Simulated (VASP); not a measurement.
**AlAs: input slips in a relaxation and what they do**

Some relaxations of AlAs get a fault in the input on purpose. Which of them show, and how? The starting structure is a measured crystal structure from the Crystallography Open Database. The first relaxation on each setting starts from this cell expanded by 3 % in volume.

Main program and level: VASP 6.6.1; Kohn-Sham DFT with plane waves and PAW; PBEsol.

## (1) The starting structure

Symmetry: F-43m, No. 216, cubic system. Conventional cell: a = 5.661 Å, b = 5.661 Å, c = 5.661 Å, α = 90.00°, β = 90.00°, γ = 90.00°. Nearest to As lie 4 Al at 2.45 Å. Nearest to Al lie 4 As at 2.45 Å. Farther neighbours are not listed.

Coordinates:

```cif
data_structure
_symmetry_space_group_name_H-M 'F-43m'
_symmetry_Int_Tables_number 216
_cell_length_a 5.6608
_cell_length_b 5.6608
_cell_length_c 5.6608
_cell_angle_alpha 90.000
_cell_angle_beta 90.000
_cell_angle_gamma 90.000
_cell_volume 181.40
loop_
_atom_site_label
_atom_site_type_symbol
_atom_site_symmetry_multiplicity
_atom_site_Wyckoff_symbol
_atom_site_fract_x
_atom_site_fract_y
_atom_site_fract_z
_atom_site_occupancy
As1 As 4 c 0.25000 0.25000 0.25000 1
Al1 Al 4 a 0.00000 0.00000 0.00000 1
```

## (2) Reference relaxation

This run starts from the cell of an earlier relaxation, which isn't shown; the restart sets up the plane waves anew.

The input, INCAR:

```
SYSTEM = AlAs
PREC = Accurate
ENCUT = 450
EDIFF = 1E-06
NELM = 100
ISMEAR = 0
SIGMA = 0.03
LREAL = .FALSE.
ALGO = Normal
GGA = PS
NBANDS = 10
LORBIT = 11
LWAVE = .FALSE.
LCHARG = .FALSE.
KPAR = 8
IBRION = 2
NSW = 50
ISIF = 3
EDIFFG = -0.006
```

The input, POSCAR:

```
AlAs
1.0
    0.0000000000      2.8410260131      2.8410260131
    2.8410260131      0.0000000000      2.8410260131
    2.8410260131      2.8410260131      0.0000000000
As Al
1 1
Direct
    0.7500000000      0.7500000000      0.7500000000
    0.0000000000      0.0000000000      0.0000000000
```

The input, KPOINTS:

```
Automatic mesh
0
Gamma
6 6 6
0 0 0
```

Potentials, in the order of the species: As and Al (PBE family, release 64).

Launch:

```
mpirun -np 8 vasp_std
```

What it wrote:

```text
[banner, memory and clock lines left out]
running    8 mpi-ranks, on    1 nodes
 distrk:  each k-point on    1 cores,    8 groups
 distr:  one band on    1 cores,    1 groups

 POSCAR found type information on POSCAR AsAl
 POSCAR found :  2 types and       2 ions
|                                                                             |
|           W    W    AA    RRRRR   N    N  II  N    N   GGGG   !!!           |
|           W    W   A  A   R    R  NN   N  II  NN   N  G    G  !!!           |
|           W    W  A    A  R    R  N N  N  II  N N  N  G       !!!           |
|           W WW W  AAAAAA  RRRRR   N  N N  II  N  N N  G  GGG   !            |
|           WW  WW  A    A  R   R   N   NN  II  N   NN  G    G                |
|           W    W  A    A  R    R  N    N  II  N    N   GGGG   !!!           |
|                                                                             |
|     For optimal performance we recommend to set                             |
|       NCORE = 2 up to number-of-cores-per-socket                            |
|     NCORE specifies how many cores store one orbital (NPAR=cpu/NCORE).      |
|     This setting can greatly improve the performance of VASP for DFT.       |
|     The default, NCORE=1 might be grossly inefficient on modern             |
|     multi-core architectures or massively parallel machines. Do your        |
|     Unfortunately you need to use the default for GW and RPA                |
|     calculations (for HF NCORE is supported but not extensively tested      |
|     yet).                                                                   |
|                                                                             |

|                                                                             |
|               ----> ADVICE to this user running VASP <----                  |
|                                                                             |
|     You enforced a specific xc type in the INCAR file but a different       |
|     [... a line on the potential file left out ...]
|     I HOPE YOU KNOW WHAT YOU ARE DOING!                                     |
|                                                                             |

 LDA part: xc-table for (Slater+PW92), standard interpolation
 POSCAR, INCAR and KPOINTS ok, starting setup
 FFT: planning ... GRIDC
 FFT: planning ... GRID_SOFT
 FFT: planning ... GRID
 WAVECAR not read
 entering main loop
       N       E                     dE             d eps       ncg     rms          rms(c)
DAV:   1     0.123329034534E+02    0.12333E+02   -0.27867E+03   320   0.527E+02
DAV:   2    -0.947144704327E+01   -0.21804E+02   -0.20658E+02   408   0.858E+01
DAV:   3    -0.103156041551E+02   -0.84416E+00   -0.84299E+00   390   0.179E+01
DAV:   4    -0.103221851142E+02   -0.65810E-02   -0.65806E-02   394   0.184E+00
DAV:   5    -0.103222499526E+02   -0.64838E-04   -0.64837E-04   380   0.183E-01    0.325E+00
DAV:   6    -0.101010089277E+02    0.22124E+00   -0.36958E-01   352   0.234E+00    0.185E+00
DAV:   7    -0.100542591116E+02    0.46750E-01   -0.17801E-01   370   0.174E+00    0.651E-01
DAV:   8    -0.100525094134E+02    0.17497E-02   -0.11315E-02   340   0.529E-01    0.946E-02
DAV:   9    -0.100525295710E+02   -0.20158E-04   -0.50614E-04   358   0.130E-01    0.469E-02
DAV:  10    -0.100525809543E+02   -0.51383E-04   -0.64747E-05   382   0.475E-02    0.636E-03
DAV:  11    -0.100525824682E+02   -0.15140E-05   -0.49961E-06   374   0.113E-02    0.511E-03
DAV:  12    -0.100525823968E+02    0.71434E-07   -0.15982E-06   220   0.574E-03
   1 F= -.10052582E+02 E0= -.10052582E+02  d E =-.100526E+02
 curvature:   0.00 expect dE= 0.000E+00 dE for cont linesearch  0.000E+00
 trial: gam= 0.00000 g(F)=  0.772E-49 g(S)=  0.153E-06 ort = 0.000E+00 (trialstep = 0.100E+01)
 search vector abs. value=  0.154E-06
 reached required accuracy - stopping structural energy minimisation
```

It took 1.6 s on 8 MPI ranks of Intel Xeon 6975P-C (Granite Rapids), shared host; peak memory 1.2 GiB; 8.5 s of CPU time.

The logs omit lines about the potential files and the build; timing stands in the text.

From OUTCAR (step 2):

```text
ion  position               nearest neighbor table
   1  0.750  0.750  0.750-   2 2.46   2 2.46   2 2.46   2 2.46
   2  0.000  0.000  0.000-   1 2.46   1 2.46   1 2.46   1 2.46

  LATTYP: Found a face centered cubic cell.
 ALAT       =     5.6820520262

 Subroutine GETGRP returns: Found 24 space group operations
 (whereof 24 operations were pure point group operations)

The static configuration has the point symmetry T_d .

 Found     16 irreducible k-points:

   k-points           NKPTS =     16   k-points in BZ     NKDIM =     16   number of bands    NBANDS=     10

   dimension x,y,z NGX =    28 NGY =   28 NGZ =   28
   dimension x,y,z NGXF=    56 NGYF=   56 NGZF=   56

   ENCUT  =  450.0 eV  33.07 Ry    5.75 a.u.   6.95  6.95  6.95*2*pi/ulx,y,z

   NELECT =       8.0000    total number of electrons

 k-points in reciprocal lattice and weights: Automatic mesh
   0.00000000  0.00000000  0.00000000       0.005
   0.16666667  0.00000000  0.00000000       0.037
   0.33333333  0.00000000  0.00000000       0.037
   0.50000000  0.00000000  0.00000000       0.019
   0.16666667  0.16666667  0.00000000       0.028
   0.33333333  0.16666667  0.00000000       0.111
   0.50000000  0.16666667  0.00000000       0.111
  -0.33333333  0.16666667  0.00000000       0.111
  -0.16666667  0.16666667  0.00000000       0.056
[...]
-0.33333333  0.33333333  0.16666667       0.111
  -0.33333333  0.50000000  0.16666667       0.056

 average (electrostatic) potential at core
       1 -49.5022       2 -76.0576

 E-fermi :   3.8729

 k-point     1 :       0.0000    0.0000    0.0000
  band No.  band energies     occupation
      1      -8.1118      2.00000
      2       3.7133      2.00000
      3       3.7133      2.00000
      4       3.7133      2.00000
      5       5.6033      0.00000
      6       7.9517      0.00000
      7       7.9517      0.00000
      8       7.9517      0.00000
      9      12.3586      0.00000
    ...

 k-point     2 :       0.1667    0.0000    0.0000
  band No.  band energies     occupation
      1      -7.8464      2.00000
      2       1.6021      2.00000
      3       3.4519      2.00000
      4       3.4519      2.00000
      5       6.4206      0.00000
      6       8.3839      0.00000
      7       8.3839      0.00000
      8       8.8013      0.00000
      9      11.8724      0.00000
    ...

 k-point     3 :       0.3333    0.0000    0.0000
  band No.  band energies     occupation
      1      -7.1755      2.00000
      2      -0.7752      2.00000
      3       3.0546      2.00000
      4       3.0546      2.00000
      5       5.9748      0.00000
      6       8.5146      0.00000
      7       8.5146      0.00000
      8      11.0419      0.00000
      9      12.6736      0.00000
    ...

  Total       -0.0014563     -0.0014563     -0.0014563      0.0000000      0.0000000     -0.0000000
  in kB       -0.0508736     -0.0508736     -0.0508736      0.0000000      0.0000000     -0.0000000
  external PRESSURE =      -0.0508736 kB  Pullay stress =       0.0000000 kB

  energy-cutoff  :      450.00
  volume of cell :       45.86
      direct lattice vectors                 reciprocal lattice vectors
     0.000000000  2.841026013  2.841026013    -0.175992757  0.175992757  0.175992757
     2.841026013  0.000000000  2.841026013     0.175992757 -0.175992757  0.175992757
     2.841026013  2.841026013  0.000000000     0.175992757  0.175992757 -0.175992757

 POSITION                                       TOTAL-FORCE (eV/Angst)
 -----------------------------------------------------------------------------------
      4.26154      4.26154      4.26154         0.000000     -0.000000     -0.000000
      0.00000      0.00000      0.00000        -0.000000      0.000000      0.000000
 -----------------------------------------------------------------------------------
    total drift:                               -0.000000     -0.000000     -0.000000

  FREE ENERGIE OF THE ION-ELECTRON SYSTEM (eV)
  ---------------------------------------------------
  free  energy   TOTEN  =       -10.0525823968 eV

  energy  without entropy=      -10.0525823968  energy(sigma->0) =      -10.05258240

 reached required accuracy - stopping structural energy minimisation

 total charge
# of ion       s       p       d       tot
------------------------------------------
    1        1.196   1.677   0.024   2.896
    2        0.401   0.364   0.000   0.766
--------------------------------------------------
tot          1.597   2.041   0.024   3.662

[... 3 further parts left out ...]
```

CONTCAR:

```
AlAs
   1.00000000000000
     0.0000000000000000    2.8410260131000000    2.8410260131000000
     2.8410260131000000    0.0000000000000000    2.8410260131000000
     2.8410260131000000    2.8410260131000000    0.0000000000000000
  As              Al
     1     1
Direct
     0.7500000000000000    0.7500000000000000    0.7500000000000000
     0.0000000000000000    0.0000000000000000    0.0000000000000000
```

The PAW data sets were made with PBE, which is usual practice but a small mismatch for other functionals. The run keeps the 24 symmetry operations of its start, so it cannot find a distortion of lower symmetry.

The reference relaxation ends at 22.931 Å³ an atom. Pressures at 0.985 and 1.015 times this volume, from two more relaxations that aren't shown, give a bulk modulus of 72.6 GPa.

## (3) Relaxation with a functional's name that the tag doesn't take

A slip made on purpose: a functional's name that the tag doesn't take. Against step 2 the input has GGA = PBESOL (also changed: NELM).

INCAR: that of step 2 with these lines changed.

```diff
@@ -4,3 +4,3 @@
 EDIFF = 1E-06
-NELM = 100
+NELM = 60
 ISMEAR = 0
@@ -9,3 +9,3 @@
 ALGO = Normal
-GGA = PS
+GGA = PBESOL
 NBANDS = 10
```

The input, POSCAR:

```
AlAs
1.0
    0.0000000000      2.8584255850      2.8584255850
    2.8584255850      0.0000000000      2.8584255850
    2.8584255850      2.8584255850      0.0000000000
As Al
1 1
Direct
    0.7500000000      0.7500000000      0.7500000000
    0.0000000000      0.0000000000      0.0000000000
```

KPOINTS is that of step 2.

Launch:

```
mpirun -np 8 vasp_std
```

What it wrote:

```text
[banner, memory and clock lines left out]
running    8 mpi-ranks, on    1 nodes
[...]
|                                                                             |
|           W    W    AA    RRRRR   N    N  II  N    N   GGGG   !!!           |
|           W    W   A  A   R    R  NN   N  II  NN   N  G    G  !!!           |
|           W    W  A    A  R    R  N N  N  II  N N  N  G       !!!           |
|           W WW W  AAAAAA  RRRRR   N  N N  II  N  N N  G  GGG   !            |
|           WW  WW  A    A  R   R   N   NN  II  N   NN  G    G                |
|           W    W  A    A  R    R  N    N  II  N    N   GGGG   !!!           |
|                                                                             |
|     For optimal performance we recommend to set                             |
|       NCORE = 2 up to number-of-cores-per-socket                            |
|     NCORE specifies how many cores store one orbital (NPAR=cpu/NCORE).      |
|     This setting can greatly improve the performance of VASP for DFT.       |
[...]
|     calculations (for HF NCORE is supported but not extensively tested      |
|     yet).                                                                   |
|                                                                             |

|                                                                             |
|     EEEEEEE  RRRRRR   RRRRRR   OOOOOOO  RRRRRR      ###     ###     ###     |
|     E        R     R  R     R  O     O  R     R     ###     ###     ###     |
|     E        R     R  R     R  O     O  R     R     ###     ###     ###     |
|     EEEEE    RRRRRR   RRRRRR   O     O  RRRRRR       #       #       #      |
|     E        R   R    R   R    O     O  R   R                               |
|     E        R    R   R    R   O     O  R    R      ###     ###     ###     |
|     EEEEEEE  R     R  R     R  OOOOOOO  R     R     ###     ###     ###     |
|                                                                             |
|     Error: One of the selected functionals does not exist.                  |
|                                                                             |
|       ---->  I REFUSE TO CONTINUE WITH THIS SICK JOB ... BYE!!! <----       |
|                                                                             |

1
1
1
1
1
1
1
1
```

The job ended after 5.6 s (8 MPI ranks).

VASP stopped with this message: “Error: One of the selected functionals does not exist”.

## (4) Relaxation with too few electronic steps

A slip made on purpose: too few electronic steps. Against step 2 the input has NELM = 4 (also changed: NSW).

The input, INCAR:

```
SYSTEM = AlAs
PREC = Accurate
ENCUT = 450
EDIFF = 1E-06
NELM = 4
ISMEAR = 0
SIGMA = 0.03
LREAL = .FALSE.
ALGO = Normal
GGA = PS
NBANDS = 10
LORBIT = 11
LWAVE = .FALSE.
LCHARG = .FALSE.
KPAR = 8
IBRION = 2
NSW = 30
ISIF = 3
EDIFFG = -0.006
```

POSCAR is that of step 3.

KPOINTS is that of step 3.

Launch:

```
mpirun -np 8 vasp_std
```

What it wrote:

```text
[banner, memory and clock lines left out]
running    8 mpi-ranks, on    1 nodes
[...]
[... a notice as in an earlier step ...]

 [... a notice as in an earlier step ...]

 LDA part: xc-table for (Slater+PW92), standard interpolation
 POSCAR, INCAR and KPOINTS ok, starting setup
[...]
entering main loop
       N       E                     dE             d eps       ncg     rms          rms(c)
DAV:   1     0.108288572979E+02    0.10829E+02   -0.27985E+03   320   0.528E+02
DAV:   2    -0.958759545863E+01   -0.20416E+02   -0.19974E+02   446   0.835E+01
DAV:   3    -0.103093682798E+02   -0.72177E+00   -0.72104E+00   400   0.164E+01
DAV:   4    -0.103141136493E+02   -0.47454E-02   -0.47452E-02   368   0.160E+00
|                                                                             |
|           W    W    AA    RRRRR   N    N  II  N    N   GGGG   !!!           |
|           W    W   A  A   R    R  NN   N  II  NN   N  G    G  !!!           |
|           W    W  A    A  R    R  N N  N  II  N N  N  G       !!!           |
[...]
3 F= -.98940689E+01 E0= -.98940689E+01  d E =0.420045E+00
   4 F= -.99858642E+01 E0= -.99858642E+01  d E =0.328249E+00
   5 F= -.10026956E+02 E0= -.10026956E+02  d E =0.287158E+00
   6 F= -.10040566E+02 E0= -.10040566E+02  d E =0.273547E+00
   7 F= -.10045528E+02 E0= -.10045528E+02  d E =0.268585E+00
   8 F= -.10047534E+02 E0= -.10047534E+02  d E =0.266580E+00
   9 F= -.10048415E+02 E0= -.10048415E+02  d E =0.265699E+00
  10 F= -.10048825E+02 E0= -.10048825E+02  d E =0.265288E+00
  11 F= -.10049023E+02 E0= -.10049023E+02  d E =0.265091E+00
  12 F= -.10049120E+02 E0= -.10049120E+02  d E =0.264994E+00
  13 F= -.10049168E+02 E0= -.10049168E+02  d E =0.264946E+00
  14 F= -.10049192E+02 E0= -.10049192E+02  d E =0.264922E+00
  15 F= -.10049204E+02 E0= -.10049204E+02  d E =0.264910E+00
  16 F= -.10049209E+02 E0= -.10049209E+02  d E =0.264904E+00
  17 F= -.10049212E+02 E0= -.10049212E+02  d E =0.264901E+00
  18 F= -.10049214E+02 E0= -.10049214E+02  d E =0.264900E+00
  19 F= -.10049215E+02 E0= -.10049215E+02  d E =0.264899E+00
  20 F= -.10052557E+02 E0= -.10052557E+02  d E =-.334219E-02
  21 F= -.10052650E+02 E0= -.10052650E+02  d E =-.343541E-02
  22 F= -.10052656E+02 E0= -.10052656E+02  d E =-.344159E-02
[...]
reached required accuracy - stopping structural energy minimisation
```

Wall time 9.4 s (8 MPI ranks); peak memory 1.5 GiB.

OUTCAR, selected parts (step 4):

```text
  Total       -0.0018796     -0.0018796     -0.0018796      0.0000000      0.0000000      0.0000000
  in kB       -0.0656528     -0.0656528     -0.0656528      0.0000000      0.0000000      0.0000000
  external PRESSURE =      -0.0656528 kB  Pullay stress =       0.0000000 kB

 POSITION                                       TOTAL-FORCE (eV/Angst)
 -----------------------------------------------------------------------------------
      4.26175      4.26175      4.26175         0.000000      0.000000      0.000000
      0.00000      0.00000      0.00000        -0.000000     -0.000000     -0.000000
 -----------------------------------------------------------------------------------
    total drift:                               -0.000000     -0.000000     -0.000000

  FREE ENERGIE OF THE ION-ELECTRON SYSTEM (eV)
  ---------------------------------------------------
  free  energy   TOTEN  =       -10.0526562533 eV

  energy  without entropy=      -10.0526562533  energy(sigma->0) =      -10.05265625

[... 2 parts as in an earlier step ...]

[... 2 further parts left out ...]
[key lines of the parts left out:]
E-fermi :   3.8714
```

Logs of long relaxations may skip ionic steps without a mark.

With too few electronic steps the cell ends at 22.935 Å³ an atom, +0.02 % from the reference.

(Continued in part 2 of 2.)

[Lines on the potential files, build, host, timing and source positions are cut from VASP's logs without a mark.]

[Logs are printed without paths, hosts, clocks, repeated set-up lines and the standing remarks that a program may print on its own settings, such as how far it seeks lower states.]

[Hosts, paths, dates, database ids (printed as entryN), source tags and the programs' standing remarks are cut or masked in the printed files.]
